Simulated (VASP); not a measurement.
# Gap, carriers and strain in GeI2, part 4 of 11

Aim: the gap of GeI2, the masses at its band edges and their response to strain. The start is a cell from a database of measured crystal structures.

VASP 6.6.1, plane waves and PAW; the level of theory is named at each step.

So far, least gap on mesh and path (eV): step 3 (bands on a dense mesh, PBEsol) 1.80; step 5 (bands with spin-orbit coupling, PBEsol, spin-orbit coupling) 1.66.

The database entry behind the starting cell has ideal inner coordinates that were not refined, so it need not match the best structure at ambient conditions.

## 7. Dielectric tensor, Born charges and zone-centre modes

This step: PBEsol; plane waves and PAW (Ge_d, I) (VASP 6.6.1).

Perturbation theory gives the screening, the Born charges and the zone-centre modes; it wants a tight threshold.

Input file INCAR:

```
SYSTEM = GeI2
PREC = Accurate
ENCUT = 410
EDIFF = 1E-08
NELM = 100
ISMEAR = 0
SIGMA = 0.02
LREAL = .FALSE.
ALGO = Normal
GGA = PS
NBANDS = 20
LORBIT = 11
LWAVE = .FALSE.
LCHARG = .FALSE.
KPAR = 4
IBRION = 8
LEPSILON = .TRUE.
```

Input file POSCAR:

```
GeI2
1.0
    4.1300000360      0.0000000000      0.0000000000
   -2.0650000180      3.5766849490      0.0000000000
    0.0000000000      0.0000000000      6.7900000000
Ge I
1 2
Direct
    0.0000000000      0.0000000000      0.0000000000
    0.3333333330      0.6666666670      0.2583347488
    0.6666666670      0.3333333330      0.7416652512
```

Input file KPOINTS:

```
Automatic mesh
0
Gamma
12 12 6
0 0 0
```

PAW data sets: Ge_d and I (PBE family, release 64).

Started as:

```sh
$ mpirun -np 4 vasp_std
```

Output:

```text
[... set-up lines as in an earlier step ...]
 entering main loop
       N       E                     dE             d eps       ncg     rms          rms(c)
DAV:   1     0.191170066068E+03    0.19117E+03   -0.11350E+04  4700   0.183E+03
DAV:   2     0.160592267994E+02   -0.17511E+03   -0.16802E+03  4540   0.472E+02
DAV:   3    -0.845001807942E+01   -0.24509E+02   -0.24281E+02  4872   0.117E+02
DAV:   4    -0.942539756493E+01   -0.97538E+00   -0.97435E+00  4736   0.260E+01
DAV:   5    -0.945889084823E+01   -0.33493E-01   -0.33492E-01  5716   0.509E+00    0.536E+00
DAV:   6    -0.942379904202E+01    0.35092E-01   -0.99534E-02  4800   0.244E+00    0.347E+00
DAV:   7    -0.942366446017E+01    0.13458E-03   -0.52658E-02  4664   0.117E+00    0.280E-01
DAV:   8    -0.942270179127E+01    0.96267E-03   -0.63268E-03  4660   0.676E-01    0.237E-01
DAV:   9    -0.942281111226E+01   -0.10932E-03   -0.73995E-04  4568   0.158E-01    0.218E-02
DAV:  10    -0.942281118688E+01   -0.74616E-07   -0.36471E-05  4736   0.533E-02    0.140E-02
DAV:  11    -0.942281465306E+01   -0.34662E-05   -0.49047E-06  4568   0.141E-02    0.288E-03
DAV:  12    -0.942281479089E+01   -0.13784E-06   -0.23858E-07  5048   0.397E-03    0.717E-04
DAV:  13    -0.942281479230E+01   -0.14056E-08   -0.45149E-08  4604   0.187E-03
   1 F= -.94228148E+01 E0= -.94228148E+01  d E =-.376494E-17
 Linear response reoptimize wavefunctions to high precision
DAV:   1    -0.942281478804E+01    0.42587E-08   -0.53913E-09  4036   0.601E-04
DAV:   2    -0.942281478805E+01   -0.10004E-10   -0.23709E-10  2908   0.136E-04
 Linear response G [H, r] |phi>, progress :
  Direction:   1
       N       E                     dE             d eps       ncg     rms
RMM:   1    -0.555371302205E+02   -0.55537E+02    0.16347E+03  4510   0.674E+02
RMM:   2    -0.939627259936E+02   -0.38426E+02   -0.55822E+01  8241   0.368E+01
RMM:   3    -0.944677371314E+02   -0.50501E+00   -0.34801E+00  9084   0.947E+00
RMM:   4    -0.944933011273E+02   -0.25564E-01   -0.17560E-01  9393   0.209E+00
RMM:   5    -0.944935027021E+02   -0.20157E-03   -0.14292E-02  9394   0.516E-01
RMM:   6    -0.944933480410E+02    0.15466E-03    0.44864E-04  9415   0.135E-01
RMM:   7    -0.944932827934E+02    0.65248E-04    0.23008E-03  9504   0.422E-02
RMM:   8    -0.944932991319E+02   -0.16339E-04    0.35509E-03  9544   0.166E-02
RMM:   9    -0.944932081938E+02    0.90938E-04    0.53226E-03  9403   0.102E-02
RMM:  10    -0.944931909812E+02    0.17213E-04    0.48871E-03  9279   0.842E-03
RMM:  11    -0.944931181101E+02    0.72871E-04    0.56117E-03  9127   0.796E-03
RMM:  12    -0.944932507567E+02   -0.13265E-03    0.45777E-03  8974   0.781E-03
RMM:  13    -0.944931108929E+02    0.13986E-03    0.56846E-03  8866   0.778E-03
 Linear response G [H, r] |phi>, progress :
  Direction:   2
       N       E                     dE             d eps       ncg     rms
RMM:   1    -0.555783192453E+02   -0.55578E+02    0.16257E+03  4528   0.672E+02
RMM:   2    -0.897563740342E+02   -0.34178E+02   -0.55982E+01  8251   0.368E+01
RMM:   3    -0.902311506043E+02   -0.47478E+00   -0.31064E+00  9103   0.919E+00
RMM:   4    -0.902469966080E+02   -0.15846E-01   -0.17286E-01  9334   0.204E+00
RMM:   5    -0.902472476577E+02   -0.25105E-03   -0.13289E-02  9372   0.529E-01
RMM:   6    -0.902474118168E+02   -0.16416E-03   -0.17046E-03  9364   0.144E-01
RMM:   7    -0.902471877183E+02    0.22410E-03    0.15846E-03  9458   0.471E-02
RMM:   8    -0.902473428554E+02   -0.15514E-03    0.21746E-03  9534   0.186E-02
RMM:   9    -0.902473080917E+02    0.34764E-04    0.33565E-03  9451   0.104E-02
RMM:  10    -0.902472941093E+02    0.13982E-04    0.30843E-03  9239   0.821E-03
RMM:  11    -0.902472830622E+02    0.11047E-04    0.31079E-03  9033   0.771E-03
RMM:  12    -0.902473210897E+02   -0.38028E-04    0.23676E-03  8846   0.763E-03
RMM:  13    -0.902473031594E+02    0.17930E-04    0.24880E-03  8651   0.762E-03
 Linear response G [H, r] |phi>, progress :
  Direction:   3
       N       E                     dE             d eps       ncg     rms
RMM:   1    -0.558645514645E+02   -0.55865E+02    0.16657E+03  4565   0.679E+02
RMM:   2    -0.918759638130E+02   -0.36011E+02   -0.56498E+01  8215   0.371E+01
RMM:   3    -0.924082155392E+02   -0.53225E+00   -0.31529E+00  9202   0.925E+00
RMM:   4    -0.924200067653E+02   -0.11791E-01   -0.17891E-01  9281   0.206E+00
RMM:   5    -0.924200646507E+02   -0.57885E-04   -0.14297E-02  9432   0.547E-01
RMM:   6    -0.924200851310E+02   -0.20480E-04   -0.14228E-03  9315   0.147E-01
RMM:   7    -0.924200782217E+02    0.69093E-05    0.12052E-04  9295   0.475E-02
RMM:   8    -0.924200830635E+02   -0.48418E-05   -0.14325E-05  9034   0.176E-02
RMM:   9    -0.924200938563E+02   -0.10793E-04    0.30693E-04  8794   0.850E-03
RMM:  10    -0.924200787316E+02    0.15125E-04    0.38165E-04  8523   0.532E-03
RMM:  11    -0.924200791699E+02   -0.43828E-06    0.30575E-04  8380   0.443E-03
RMM:  12    -0.924200805348E+02   -0.13649E-05    0.32295E-04  8210   0.414E-03
RMM:  13    -0.924200766539E+02    0.38809E-05    0.37046E-04  8180   0.408E-03
RMM:  14    -0.924200830338E+02   -0.63799E-05    0.22334E-04  7954   0.400E-03
RMM:  15    -0.924200839603E+02   -0.92650E-06    0.33938E-04  7827   0.388E-03
 Linear response to external field (no local field effect), progress :
  Direction:   1
       N       E                     dE             d eps       ncg     rms          rms(c)
RMM:   1    -0.772524458252E+00   -0.77252E+00    0.55441E+00  4855   0.195E+01
RMM:   2    -0.277072243364E+01   -0.19982E+01   -0.45596E-01  8431   0.243E+00
RMM:   3    -0.278134379309E+01   -0.10621E-01   -0.20273E-02  8395   0.510E-01
RMM:   4    -0.278163298597E+01   -0.28919E-03   -0.12008E-03  8354   0.117E-01
RMM:   5    -0.278164788144E+01   -0.14895E-04   -0.12006E-04  8698   0.339E-02
RMM:   6    -0.278165012584E+01   -0.22444E-05   -0.13856E-05  8533   0.941E-03
RMM:   7    -0.278165032804E+01   -0.20220E-06   -0.15018E-06  8461   0.273E-03
RMM:   8    -0.278165035774E+01   -0.29700E-07   -0.45478E-07  8047   0.977E-04
RMM:   9    -0.278165036227E+01   -0.45329E-08   -0.29124E-07  7005   0.401E-04
RMM:  10    -0.278165036129E+01    0.98209E-09   -0.24472E-07  5284   0.216E-04
RMM:  11    -0.278165036294E+01   -0.16439E-08   -0.43121E-07  4293   0.172E-04
RMM:  12    -0.278165036205E+01    0.88307E-09   -0.91244E-08  3912   0.165E-04
 change of polarisation eV/A/(eV/A) component  1 :     5.563    -1.567     0.452
 dielectric tensor                  component  1 :    11.037    -2.828     0.816
 Linear response to external field (no local field effect), progress :
  Direction:   2
[...]
RMM:  11    -0.257820534823E+01   -0.27028E-05    0.85740E-07 21007   0.524E-04    0.119E-04
RMM:  12    -0.257820658252E+01   -0.12343E-05   -0.85838E-07 20628   0.306E-04    0.451E-05
RMM:  13    -0.257820530264E+01    0.12799E-05   -0.20275E-07 15951   0.165E-04    0.972E-06
 change of polarisation eV/A/(eV/A) component  2 :    -0.476     4.783     0.000
 dielectric tensor                  component  2 :    -0.858     9.629     0.000
 Linear response to external field, progress :
  Direction:   3
       N       E                     dE             d eps       ncg     rms          rms(c)
RMM:   1    -0.914544947952E+00   -0.91454E+00    0.31407E+00  4837   0.184E+01
RMM:   2    -0.233728861191E+01   -0.14227E+01   -0.40030E-01  8414   0.229E+00    0.331E+00
RMM:   3    -0.159598247726E+01    0.74131E+00   -0.59824E-01  7901   0.290E+00    0.188E+00
RMM:   4    -0.158148324416E+01    0.14499E-01   -0.12259E-01  8394   0.122E+00    0.128E+00
RMM:   5    -0.162422935517E+01   -0.42746E-01   -0.26144E-02  7970   0.668E-01    0.231E-01
RMM:   6    -0.162450643266E+01   -0.27708E-03   -0.12662E-03  8469   0.152E-01    0.938E-02
RMM:   7    -0.163341916853E+01   -0.89127E-02   -0.55474E-04  7696   0.132E-01    0.386E-02
RMM:   8    -0.163348576536E+01   -0.66597E-04   -0.51190E-06  8443   0.299E-02    0.241E-02
RMM:   9    -0.163385987241E+01   -0.37411E-03    0.10035E-05  8079   0.149E-02    0.317E-03
RMM:  10    -0.163390097546E+01   -0.41103E-04    0.10729E-05  8713   0.366E-03    0.165E-03
RMM:  11    -0.163390259004E+01   -0.16146E-05    0.25112E-06  8383   0.147E-03    0.150E-03
RMM:  12    -0.163391262553E+01   -0.10035E-04   -0.32996E-06  8502   0.596E-04    0.914E-05
RMM:  13    -0.163391258918E+01    0.36347E-07    0.71476E-06  8139   0.282E-04    0.597E-05
RMM:  14    -0.163391176214E+01    0.82704E-06    0.79776E-06  6450   0.190E-04    0.304E-05
RMM:  15    -0.163391205422E+01   -0.29208E-06    0.82186E-06  4051   0.165E-04    0.356E-06
 change of polarisation eV/A/(eV/A) component  3 :     0.343    -0.401     3.008
 dielectric tensor                  component  3 :     0.620    -0.724     6.428
 Linear response DOF=           4
 Linear response progress:
  Degree of freedom:   1/  4
       N       E                     dE             d eps       ncg     rms          rms(c)
RMM:   1    -0.190136495632E+00   -0.19014E+00    0.41068E+00 11106   0.421E+01
RMM:   2    -0.195177616450E+00   -0.50411E-02   -0.10405E-02 18161   0.673E-01    0.693E-02
RMM:   3    -0.194934896128E+00    0.24272E-03   -0.57311E-04 19036   0.186E-01    0.389E-02
RMM:   4    -0.194707818777E+00    0.22708E-03   -0.95383E-05 20089   0.783E-02    0.994E-03
RMM:   5    -0.194709559489E+00   -0.17407E-05   -0.10642E-05 20555   0.250E-02    0.185E-03
RMM:   6    -0.194722509499E+00   -0.12950E-04   -0.23183E-06 21157   0.957E-03    0.562E-04
RMM:   7    -0.194726921015E+00   -0.44115E-05   -0.50747E-07 21301   0.397E-03    0.236E-04
RMM:   8    -0.194726500711E+00    0.42030E-06   -0.21391E-07 20752   0.207E-03    0.122E-04
RMM:   9    -0.194727758750E+00   -0.12580E-05    0.21366E-07 21753   0.100E-03    0.399E-05
RMM:  10    -0.194728079197E+00   -0.32045E-06   -0.25363E-09 21556   0.552E-04    0.321E-05
RMM:  11    -0.194728547418E+00   -0.46822E-06    0.19256E-08 21328   0.325E-04    0.618E-06
RMM:  12    -0.194728381539E+00    0.16588E-06   -0.12662E-09 20908   0.208E-04    0.172E-05
RMM:  13    -0.194728488953E+00   -0.10741E-06    0.18350E-09 21520   0.137E-04    0.890E-06
RMM:  14    -0.194728555362E+00   -0.66409E-07    0.32153E-09 21544   0.976E-05    0.441E-06
RMM:  15    -0.194728605328E+00   -0.49966E-07    0.43184E-09 21479   0.734E-05    0.644E-07
RMM:  16    -0.194728625396E+00   -0.20068E-07    0.20087E-09 21716   0.575E-05    0.530E-07
RMM:  17    -0.194728620790E+00    0.46063E-08    0.44427E-09 18365   0.473E-05    0.502E-07
 first order change of Fermi-energy  -0.18303E-03
 force on displaced ion       1 direction 1 :  -1.559   0.000   0.000
 Born effective charge ion    1 direction 1 :   4.592   0.000   0.000
 Linear response progress:
  Degree of freedom:   2/  4
       N       E                     dE             d eps       ncg     rms          rms(c)
RMM:   1    -0.200054797992E+00   -0.20005E+00    0.40632E+00  4678   0.425E+01
RMM:   2    -0.203555460055E+00   -0.35007E-02   -0.98254E-03  7506   0.648E-01    0.125E-01
RMM:   3    -0.202855650155E+00    0.69981E-03   -0.90087E-04  7892   0.205E-01    0.896E-02
RMM:   4    -0.202746983309E+00    0.10867E-03   -0.11878E-04  8122   0.720E-02    0.511E-02
RMM:   5    -0.202762897134E+00   -0.15914E-04   -0.38847E-05  8188   0.352E-02    0.803E-03
RMM:   6    -0.202791184623E+00   -0.28287E-04   -0.39589E-06  8524   0.120E-02    0.282E-03
RMM:   7    -0.202806916636E+00   -0.15732E-04   -0.17067E-06  8336   0.511E-03    0.562E-04
RMM:   8    -0.202804244702E+00    0.26719E-05   -0.27263E-07  8523   0.239E-03    0.387E-04
RMM:   9    -0.202805999664E+00   -0.17550E-05   -0.44145E-07  8536   0.111E-03    0.126E-04
RMM:  10    -0.202806849649E+00   -0.84998E-06   -0.24497E-07  8721   0.513E-04    0.458E-05
RMM:  11    -0.202806989851E+00   -0.14020E-06   -0.82434E-08  8967   0.258E-04    0.283E-05
RMM:  12    -0.202807137327E+00   -0.14748E-06   -0.13190E-08  8828   0.139E-04    0.906E-06
RMM:  13    -0.202807128529E+00    0.87980E-08   -0.55992E-08  8885   0.856E-05    0.957E-06
 first order change of Fermi-energy   0.16866E-03
 force on displaced ion       1 direction 3 :   0.000  -0.000  -6.804
 Born effective charge ion    1 direction 3 :   0.000   0.000   1.718
 Linear response progress:
  Degree of freedom:   3/  4
       N       E                     dE             d eps       ncg     rms          rms(c)
RMM:   1    -0.780068110616E-01   -0.78007E-01    0.48802E-02 40226   0.107E+00
RMM:   2    -0.776260884275E-01    0.38072E-03   -0.24907E-03 32073   0.268E-01    0.418E-02
RMM:   3    -0.777146998552E-01   -0.88611E-04   -0.10860E-04 33969   0.588E-02    0.323E-02
RMM:   4    -0.777725522945E-01   -0.57852E-04   -0.10873E-05 34712   0.203E-02    0.131E-02
RMM:   5    -0.777998580282E-01   -0.27306E-04   -0.12791E-06 35395   0.706E-03    0.243E-03
RMM:   6    -0.777977554410E-01    0.21026E-05   -0.71945E-08 34361   0.178E-03    0.377E-04
RMM:   7    -0.777968378103E-01    0.91763E-06   -0.44190E-07 35998   0.474E-04    0.149E-04
RMM:   8    -0.777963343597E-01    0.50345E-06   -0.20744E-07 35580   0.197E-04    0.307E-05
RMM:   9    -0.777963842470E-01   -0.49887E-07   -0.21364E-07 37753   0.803E-05    0.192E-05
RMM:  10    -0.777963800500E-01    0.41970E-08    0.70234E-08 36131   0.505E-05    0.457E-06
 first order change of Fermi-energy  -0.32036E-04
 force on displaced ion       2 direction 1 :  -2.193  -0.000   0.000
 Born effective charge ion    2 direction 1 :  -2.297   0.000   0.000
 Linear response progress:
  Degree of freedom:   4/  4
       N       E                     dE             d eps       ncg     rms          rms(c)
RMM:   1    -0.100014247202E+00   -0.10001E+00    0.54587E-02  8974   0.112E+00
RMM:   2    -0.990843358767E-01    0.92991E-03   -0.28074E-03  7479   0.275E-01    0.770E-02
RMM:   3    -0.989623036191E-01    0.12203E-03   -0.21913E-04  7360   0.824E-02    0.563E-02
RMM:   4    -0.989376758813E-01    0.24628E-04   -0.94618E-06  8159   0.226E-02    0.304E-02
RMM:   5    -0.989181138697E-01    0.19562E-04   -0.28941E-06  7591   0.150E-02    0.623E-03
RMM:   6    -0.989135739093E-01    0.45400E-05    0.16092E-07  7717   0.409E-03    0.292E-03
RMM:   7    -0.989112519688E-01    0.23219E-05    0.97820E-08  7994   0.160E-03    0.518E-04
RMM:   8    -0.989121208274E-01   -0.86886E-06    0.82922E-08  7551   0.749E-04    0.269E-04
RMM:   9    -0.989122820166E-01   -0.16119E-06    0.32227E-08  7950   0.379E-04    0.543E-05
RMM:  10    -0.989122896650E-01   -0.76484E-08    0.17685E-08  7907   0.161E-04    0.341E-05
 first order change of Fermi-energy   0.23031E+00
 force on displaced ion       2 direction 3 :   0.000  -0.000  -4.278
 Born effective charge ion    2 direction 3 :   0.000   0.000  -0.859
 Born effective charges drift removed
 Linear response finished
```

Run time: 11 min. Hardware: 4 MPI ranks of Intel Xeon 6975P-C (Granite Rapids), shared host; peak memory 5.3 GiB; 42 min of CPU time.

(Continued in part 5 of 11.)

[Lines on the potential files, build, host, timing and source positions are cut from VASP's logs without a mark.]

[Logs are printed without paths, hosts, clocks, repeated set-up lines and the standing remarks that a program may print on its own settings, such as how far it seeks lower states.]

[Hosts, paths, dates, database ids (printed as entryN), source tags and the programs' standing remarks are cut or masked in the printed files.]

[In band tables of VASP the shares of atoms and orbitals are scaled to a sum of 1 inside the atoms' spheres.]
